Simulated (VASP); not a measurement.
# SnAs, energy along a vibration (SMASS = -2): which settings are enough?

SnAs, Fm-3m (no. 225), atoms displaced along the mode, 2 atoms in the cell. R2SCAN, energy along a line of displacements; PAW potentials Sn_d, As (PBE set). VASP 6.6.1.

Wanted: harmonic frequency within 1 %.

Space group without the displacement: Fm-3m (no. 225); Mode: optical mode at Gamma along [111]; Step along the mode (Å): 0.02.

POSCAR:
```
SnAs
1.0
    0.0000000000      2.8405000000      2.8405000000
    2.8405000000      0.0000000000      2.8405000000
    2.8405000000      2.8405000000      0.0000000000
Sn As
1 1
Direct
   -0.0031458308     -0.0031458308     -0.0031458308
    0.5049844317      0.5049844317      0.5049844317

    0.0044678662   0.0044678662   0.0044678662
   -0.0070791392  -0.0070791392  -0.0070791392
```

The series start from k mesh: 6 × 6 × 6; Cutoff (eV): 320; Step along the mode (Å): 0.02; Smearing width (eV): 0.15. Each series keeps the choices made before it, and each single choice may use up half of a tolerance.

## k mesh

| k mesh | Harmonic frequency (THz) | Time (s) |
|---|---|---|
| 3 × 3 × 3 | 3.925 | 95 |
| 4 × 4 × 4 | 3.053 | 136 |
| 5 × 5 × 5 | 2.759 | 207 |
| 6 × 6 × 6 | 3.099 | 325 |
| 7 × 7 × 7 | 3.067 | 479 |
| 9 × 9 × 9 | 2.963 | 1008 |
| 12 × 12 × 12 (reference) | 2.954 | 1978 |

## Cutoff (eV)

| Cutoff (eV) | Harmonic frequency (THz) | Time (s) |
|---|---|---|
| 170 | 2.93 | 542 |
| 210 | 2.96 | 877 |
| 240 | 2.953 | 814 |
| 280 (reference) | 2.962 | 787 |

## Question

The rows run from the loosest to the tightest. For each series: choose the loosest value from which every tighter one stays within half of the tolerance.

## Answer

- k mesh: 9 × 9 × 9
- Cutoff (eV): 210

A joint check of all choices isn't shown.

## The input

INCAR:
```
SYSTEM = SnAs
ALGO = Normal ; EDIFF = 1E-7
ENCUT = 210 ; IBRION = 0
ISMEAR = 1 ; ISYM = 0
IWAVPR = 11 ; KPAR = 2
LASPH = .TRUE. ; LCHARG = .FALSE.
LMIXTAU = .TRUE. ; LREAL = .FALSE.
LWAVE = .FALSE. ; METAGGA = R2SCAN
NELMIN = 4 ; NSW = 9
POTIM = 1 ; PREC = Accurate
SIGMA = 0.15 ; SMASS = -2
```

KPOINTS:
```
Automatic mesh
0
Gamma
  9 9 9
  0 0 0
```

Commands:
```
cat potpaw_PBE.64/Sn_d/POTCAR potpaw_PBE.64/As/POTCAR > POTCAR
mpirun -np 2 vasp_std > vasp.out
```

The chosen input took VASP 6.6.1 877 s on 2 cores (Intel Xeon Platinum 8259CL @ 2.50GHz (Skylake/Cascade Lake)), a shared host.

## An input that fails: electronic threshold far too loose

It runs to its end, but against the unchanged starting input it is off by 97 % in the harmonic frequency.

Changes against the starting input:
```
- EDIFF = 1e-07
- NELMIN = 4
+ EDIFF = 0.1
```
